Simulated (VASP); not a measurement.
# Ta3Mn (P6_3/mmc) in VASP: single point with PBEsol

Aim: the single point of Ta3Mn with PBEsol.

All numbers are computed with VASP 6.6.1; they aren't measurements. Logs are shortened: lines on timing, memory, paths and dates and some standing lists are left out, and cuts for length are marked.

**1. The cell of the first run**

Symmetry: P6_3/mmc, No. 194, hexagonal system. Conventional cell: a = 6.079 Å, b = 6.079 Å, c = 4.668 Å, α = 90.00°, β = 90.00°, γ = 120.00°. Mn (site symmetry -6m2) has 12 Ta at 3.05 to 3.11 Å within 4.0 Å. Within 3.3 Å of Ta (site symmetry mm2) lie 6 Ta at 2.51 to 2.75 Å and 4 Mn at 3.05 to 3.11 Å.

**2. Single point, PBEsol, collinear spin, ferromagnetic start (Ir replaced by Ta, lengths x 1.093, strained)**

File INCAR:

```
  PREC = Accurate
  ENCUT = 520
  EDIFF = 1E-7
  ISMEAR = 0
  SIGMA = 0.1
  LREAL = F
  LASPH = T
  NELM = 150
  ALGO = Fast
  ISIF = 2
  LWAVE = F
  LCHARG = T
  ISPIN = 2
  MAGMOM = 4.31 4.31 0 0 0 0 0 0
  LORBIT = 11
  LMAXMIX = 4
  GGA = PS
  LVHAR = T
  NBANDS = 60
  KPAR = 4
```

File KPOINTS:

```
Automatic mesh
0
Gamma
  6 6 8
```

File POSCAR:

```
Ta3Mn
1.0
    6.0789535369      0.0000000000      0.0000000000
   -3.0394767685      5.2645281914      0.0000000000
    0.0000000000      0.0000000000      4.6683967659
Mn Ta
2 6
Direct
    0.3333333333      0.6666666667      0.7500000000
    0.6666666667      0.3333333333      0.2500000000
    0.1377083689      0.2754167377      0.2500000000
    0.7245832623      0.8622916311      0.2500000000
    0.1377083689      0.8622916311      0.2500000000
    0.8622916311      0.7245832623      0.7500000000
    0.2754167377      0.1377083689      0.7500000000
    0.8622916311      0.1377083689      0.7500000000
```

Potentials or basis: VASP PAW PBE potentials, release 64 (Mn_pv, Ta_pv).

Command:

```bash
$ cat potpaw_PBE.64/Mn_pv/POTCAR potpaw_PBE.64/Ta_pv/POTCAR > POTCAR
$ mpirun -np 4 vasp_std > vasp.out
```

OUTCAR:

```text
PREC = Accurate
   ENCUT = 520
   EDIFF = 1E-7
   ISMEAR = 0
   LREAL = F
   LASPH = T
   NELM = 150
   ISIF = 2
   ISPIN = 2
   LORBIT = 11
   GGA = PS

 ion  position               nearest neighbor table
   1  0.333  0.667  0.750-   8 3.05   6 3.05   8 3.05   6 3.05   7 3.05   7 3.05   5 3.11   5 3.11
                             4 3.11   4 3.11   3 3.11   3 3.11
   2  0.667  0.333  0.250-   5 3.05   3 3.05   5 3.05   3 3.05   4 3.05   4 3.05   8 3.11   8 3.11
                             7 3.11   7 3.11   6 3.11   6 3.11
   3  0.138  0.275  0.250-   4 2.51   5 2.51   7 2.75   7 2.75   8 2.75   8 2.75   2 3.05   2 3.05
                             1 3.11   1 3.11   4 3.57   5 3.57
   4  0.725  0.862  0.250-   3 2.51   5 2.51   6 2.75   6 2.75   8 2.75   8 2.75   2 3.05   2 3.05
                             1 3.11   1 3.11   3 3.57   5 3.57
   5  0.138  0.862  0.250-   4 2.51   3 2.51   6 2.75   6 2.75   7 2.75   7 2.75   2 3.05   2 3.05
                             1 3.11   1 3.11   4 3.57   3 3.57
   6  0.862  0.725  0.750-   7 2.51   8 2.51   4 2.75   4 2.75   5 2.75   5 2.75   1 3.05   1 3.05
                             2 3.11   2 3.11   7 3.57   8 3.57
   7  0.275  0.138  0.750-   6 2.51   8 2.51   3 2.75   3 2.75   5 2.75   5 2.75   1 3.05   1 3.05
                             2 3.11   2 3.11   6 3.57   8 3.57
   8  0.862  0.138  0.750-   7 2.51   6 2.51   3 2.75   3 2.75   4 2.75   4 2.75   1 3.05   1 3.05
                             2 3.11   2 3.11   7 3.57   6 3.57

  LATTYP: Found a hexagonal cell.
 ALAT       =     6.0789535369
 C/A-ratio  =     0.7679605935

  Lattice vectors:

 A1 = (   6.0789535369,   0.0000000000,   0.0000000000)
 A2 = (  -3.0394767685,   5.2645281914,   0.0000000000)
 A3 = (   0.0000000000,   0.0000000000,   4.6683967659)

Analysis of symmetry for initial positions (statically):
=====================================================================
 Subroutine PRICEL returns:
 Original cell was already a primitive cell.

 Routine SETGRP: Setting up the symmetry group for a
 hexagonal supercell.

 Subroutine GETGRP returns: Found 24 space group operations
 (whereof 12 operations were pure point group operations)
 out of a pool of 24 trial point group operations.

The static configuration has the point symmetry D_3d.
 The point group associated with its full space group is D_6h.

Analysis of symmetry for dynamics (positions and initial velocities):
=====================================================================
 Subroutine PRICEL returns:
 Original cell was already a primitive cell.

 Routine SETGRP: Setting up the symmetry group for a
 hexagonal supercell.

 Subroutine GETGRP returns: Found 24 space group operations
 (whereof 12 operations were pure point group operations)
 out of a pool of 24 trial point group operations.

The dynamic configuration has the point symmetry D_3d.
 The point group associated with its full space group is D_6h.

Analysis of structural, dynamic, and magnetic symmetry:
=====================================================================
 Subroutine PRICEL returns:
 Original cell was already a primitive cell.

 Routine SETGRP: Setting up the symmetry group for a
 hexagonal supercell.

 Subroutine GETGRP returns: Found 24 space group operations
 (whereof 12 operations were pure point group operations)
 out of a pool of 24 trial point group operations.

The overall configuration has the point symmetry D_3d.
 The point group associated with its full space group is D_6h.

 Subroutine INISYM returns: Found 24 space group operations
 (whereof 12 operations are pure point group operations),
 and found     1 'primitive' translations

----------------------------------------------------------------------------------------

                                     Primitive cell

  volume of cell :     149.4019

  direct lattice vectors                    reciprocal lattice vectors
     6.078953537  0.000000000  0.000000000     0.164501998  0.094975273  0.000000000
    -3.039476769  5.264528191  0.000000000     0.000000000  0.189950545  0.000000000
     0.000000000  0.000000000  4.668396766     0.000000000  0.000000000  0.214206300

  length of vectors
     6.078953537  6.078953537  4.668396766     0.189950545  0.189950545  0.214206300

  position of ions in fractional coordinates (direct lattice)
     0.333333333  0.666666667  0.750000000
     0.666666667  0.333333333  0.250000000
[... 81 lines left out ...]
   ISTART =      0    job   : 0-new  1-cont  2-samecut
   ICHARG =      2    charge: 1-file 2-atom 10-const
   ISPIN  =      2    spin polarized calculation?
   LNONCOLLINEAR =      F non collinear calculations
   LSORBIT =      F    spin-orbit coupling
   LASPH  =      T    aspherical Exc in radial PAW
   ENCUT  =  520.0 eV  38.22 Ry    6.18 a.u.  11.30 11.30  8.68*2*pi/ulx,y,z
   NELM   =    150;   NELMIN=  2; NELMDL= -5     # of ELM steps
   EDIFF  = 0.1E-06   stopping-criterion for ELM
   LREAL  =      F    real-space projection
   EDIFFG = 0.1E-05   stopping-criterion for IOM
   NSW    =      0    number of steps for IOM
   IBRION =     -1    ionic relax: 0-MD 1-quasi-New 2-CG
   NFREE  =      0    steps in history (QN), initial steepest desc. (CG)
   ISIF   =      2    stress and relaxation
   ISYM   =      2    0-nonsym 1-usesym 2-fastsym
   POTIM  = 0.5000    time-step for ionic-motion
   TEBEG  =    0.0;   TEEND  =   0.0 temperature during run
   PSTRESS=    0.0 pullay stress
   NELECT =      92.0000    total number of electrons
   NUPDOWN=      -1.0000    fix difference up-down
   EMIN   =  10.00;   EMAX   =-10.00  energy-range for DOS
   EFERMI =   0.00;   METHOD = LEGACY
   ISMEAR =     0;   SIGMA  =   0.10  broadening in eV -4-tet -1-fermi 0-gaus
   EFERMI_NEDOS =   21; number of points for ismear=-14 and -15
   IALGO  =     68    algorithm
   IMIX   =      4    mixing-type and parameters
     AMIX     =   0.40;   BMIX     =  1.00
     AMIX_MAG =   1.60;   BMIX_MAG =  1.00
  volume/ion in A,a.u.               =      18.68       126.03
  Fermi-wavevector in a.u.,A,eV,Ry     =   1.392789  2.631990 26.393426  1.939862
  Thomas-Fermi vector in A             =   2.516498
   LORBIT       =     11    0 simple, 1 ext, 2 COOP (PROOUT), +10 PAW based schemes
   GGA     = PS    functional components
   LHFCALC =     F    Hartree Fock is set to
   AEXX    =    0.0000 exact exchange contribution
   IVDW    =     0    specifies the selected vdW correction
   LEPSILON=     F    determine dielectric tensor
   LRPA    =     F    only Hartree local field effects (RPA)
 spin polarized calculation
 RMM-DIIS sequential band-by-band and
 Gauss-broadening in eV      SIGMA  =   0.10
  energy-cutoff  :      520.00
  volume of cell :      149.40
 maximum number of plane-waves:      4049
 NGX is ok and might be reduce to    48
   NGX = 23   NGY = 23   NGZ = 17

 number of electron      91.9999988 magnetization       7.6026959

 Free energy of the ion-electron system (eV)
  ---------------------------------------------------
  ext. energy  EPLUGINS =         0.00000000
  ---------------------------------------------------
  free energy    TOTEN  =       -87.07911056 eV

  energy without entropy =      -87.03034409  energy(sigma->0) =      -87.05472733

 E-fermi :   5.2858     XC(G=0): -12.0195

 val. band max:        5.2851470444   @ k =   0.3333  -0.0000   0.1250
 cond. band min:       5.2889051495   @ k =   0.5000   0.0000   0.1250
 fundamental gap:      0.0037581051
 Fermi energy:         5.2857568831

 spin component 1

 k-point     1 :       0.0000    0.0000    0.0000
  band No.  band energies     occupation
      1     -44.5446      1.00000
      2     -44.5441      1.00000
      3     -44.4935      1.00000
      4     -44.4935      1.00000
      5     -44.4929      1.00000
      6     -44.4929      1.00000
[... 1453 lines left out ...]
     57       8.1407      0.00000
     58       8.8010      0.00000

 [... further k-points ...]

 spin component 2

 k-point     1 :       0.0000    0.0000    0.0000
  band No.  band energies     occupation
      1     -40.6368      1.00000
      2     -40.6361      1.00000
      3     -40.5831      1.00000
      4     -40.5831      1.00000
      5     -40.5822      1.00000
      6     -40.5822      1.00000
[... 1453 lines left out ...]
     57       9.7818      0.00000
     58       9.9256      0.00000

 [... further k-points ...]

 [bands above 58 left out]

------------------------ aborting loop because EDIFF is reached ----------------------------------------

  FORCE on cell =-STRESS in cart. coord.  units (eV):
  Direction    XX          YY          ZZ          XY          YZ          ZX
  --------------------------------------------------------------------------------------
  -------------------------------------------------------------------------------------
  Total        8.3038678      8.3038678     13.4453738     -0.0000000      0.0000000      0.0000000
  in kB       89.0502139     89.0502139    144.1874380     -0.0000000      0.0000000      0.0000000
  external PRESSURE =     107.4292886 kB  Pullay stress =       0.0000000 kB

 VOLUME and BASIS-vectors are now :
 -----------------------------------------------------------------------------
  energy-cutoff  :      520.00
  volume of cell :      149.40
      direct lattice vectors                 reciprocal lattice vectors
     6.078953537  0.000000000  0.000000000     0.164501998  0.094975273  0.000000000
    -3.039476769  5.264528191  0.000000000     0.000000000  0.189950545  0.000000000
     0.000000000  0.000000000  4.668396766     0.000000000  0.000000000  0.214206300

 POSITION                                       TOTAL-FORCE (eV/Angst)
 -----------------------------------------------------------------------------------
     -0.00000      3.50969      3.50130        -0.000000      0.000000      0.000000
      3.03948      1.75484      1.16710        -0.000000      0.000000      0.000000
      0.00000      1.44994      1.16710        -0.000000      5.738029     -0.000000
      1.78379      4.53956      1.16710        -4.969279     -2.869014     -0.000000
     -1.78379      4.53956      1.16710         4.969279     -2.869014     -0.000000
      3.03948      3.81459      3.50130         0.000000     -5.738029      0.000000
      1.25568      0.72497      3.50130         4.969279      2.869014      0.000000
      4.82327      0.72497      3.50130        -4.969279      2.869014      0.000000
 -----------------------------------------------------------------------------------
    total drift:                                0.000000     -0.000000      0.000000

  FREE ENERGIE OF THE ION-ELECTRON SYSTEM (eV)
  ---------------------------------------------------
  free  energy   TOTEN  =       -87.0791105631 eV

  energy  without entropy=      -87.0303440871  energy(sigma->0) =      -87.05472733

 total charge

# of ion       s       p       d       tot
------------------------------------------
    1        0.323   6.204   4.884  11.411
    2        0.323   6.204   4.884  11.411
    3        0.424   6.157   2.574   9.155
    4        0.424   6.157   2.574   9.155
    5        0.424   6.157   2.574   9.155
    6        0.424   6.157   2.574   9.155
    7        0.424   6.157   2.574   9.155
    8        0.424   6.157   2.574   9.155
--------------------------------------------------
tot          3.191  49.347  25.214  77.752

 magnetization (x)

# of ion       s       p       d       tot
------------------------------------------
    1        0.036   0.026   3.672   3.735
    2        0.036   0.026   3.672   3.735
    3       -0.003  -0.006   0.013   0.004
    4       -0.003  -0.006   0.013   0.004
    5       -0.003  -0.006   0.013   0.004
    6       -0.003  -0.006   0.013   0.004
    7       -0.003  -0.006   0.013   0.004
    8       -0.003  -0.006   0.013   0.004
--------------------------------------------------
tot          0.058   0.013   7.424   7.494
```

Run time: 21 min. Hardware: 4 MPI ranks of Oxide Virtual Turin-like, shared host; peak memory 0.63 GiB.

Results:

| Item | Value |
| --- | --- |
| Free energy | -87.0791 eV |
| Pressure | 10.7 GPa |
| Largest force | 5.738 eV/Å |
| Net moment | 7.60 μB per cell |
| Site moments | Mn +3.73; Ta +0.00 μB |
| Valence electrons inside the program's atomic spheres | Mn 11.41; Ta 9.15 |

Forces in eV/Å, atoms in the order of the input:
```
Mn   0.000  0.000  0.000
Mn   0.000  0.000  0.000
Ta   0.000  5.738  0.000
Ta  -4.969 -2.869  0.000
Ta   4.969 -2.869  0.000
Ta   0.000 -5.738  0.000
Ta   4.969  2.869  0.000
Ta  -4.969  2.869  0.000
```

Levels at points of the mesh, in eV from the Fermi level:
Spin up:
```
           k point  band 48  band 49  band 50  band 51  band 52  band 53
(0.00, 0.00, 0.00)    -0.43     0.11     0.39     0.39     0.59     0.63
(0.50, 0.00, 0.00)    -0.45    -0.23    -0.17     0.38     0.47     1.21
(0.00, 0.00, 0.50)    -0.92     0.60     0.60     0.60     0.60     0.87
(0.50, 0.00, 0.50)    -1.09    -0.59    -0.59    -0.14    -0.14     0.00
```
Spin down:
```tsv
k point	band 40	band 41	band 42	band 43	band 44	band 45
(0.00, 0.00, 0.00)	0.37	0.37	0.45	0.45	0.45	0.45
(0.50, 0.00, 0.00)	-0.83	-0.30	-0.16	0.29	0.38	0.62
(0.00, 0.00, 0.50)	-0.14	-0.14	-0.14	0.27	0.27	1.31
(0.50, 0.00, 0.50)	-0.95	-0.70	-0.70	-0.19	-0.19	0.61
```

Caveat: the cell differs from its parent crystal (Ir replaced by Ta, lengths x 1.093, strained); the stress differs along the axes, from 9 to 14 GPa; the PAW data sets were made with another functional, which shifts forces and pressure a little; spin-orbit coupling is left out, which moves the levels of the heavy elements.
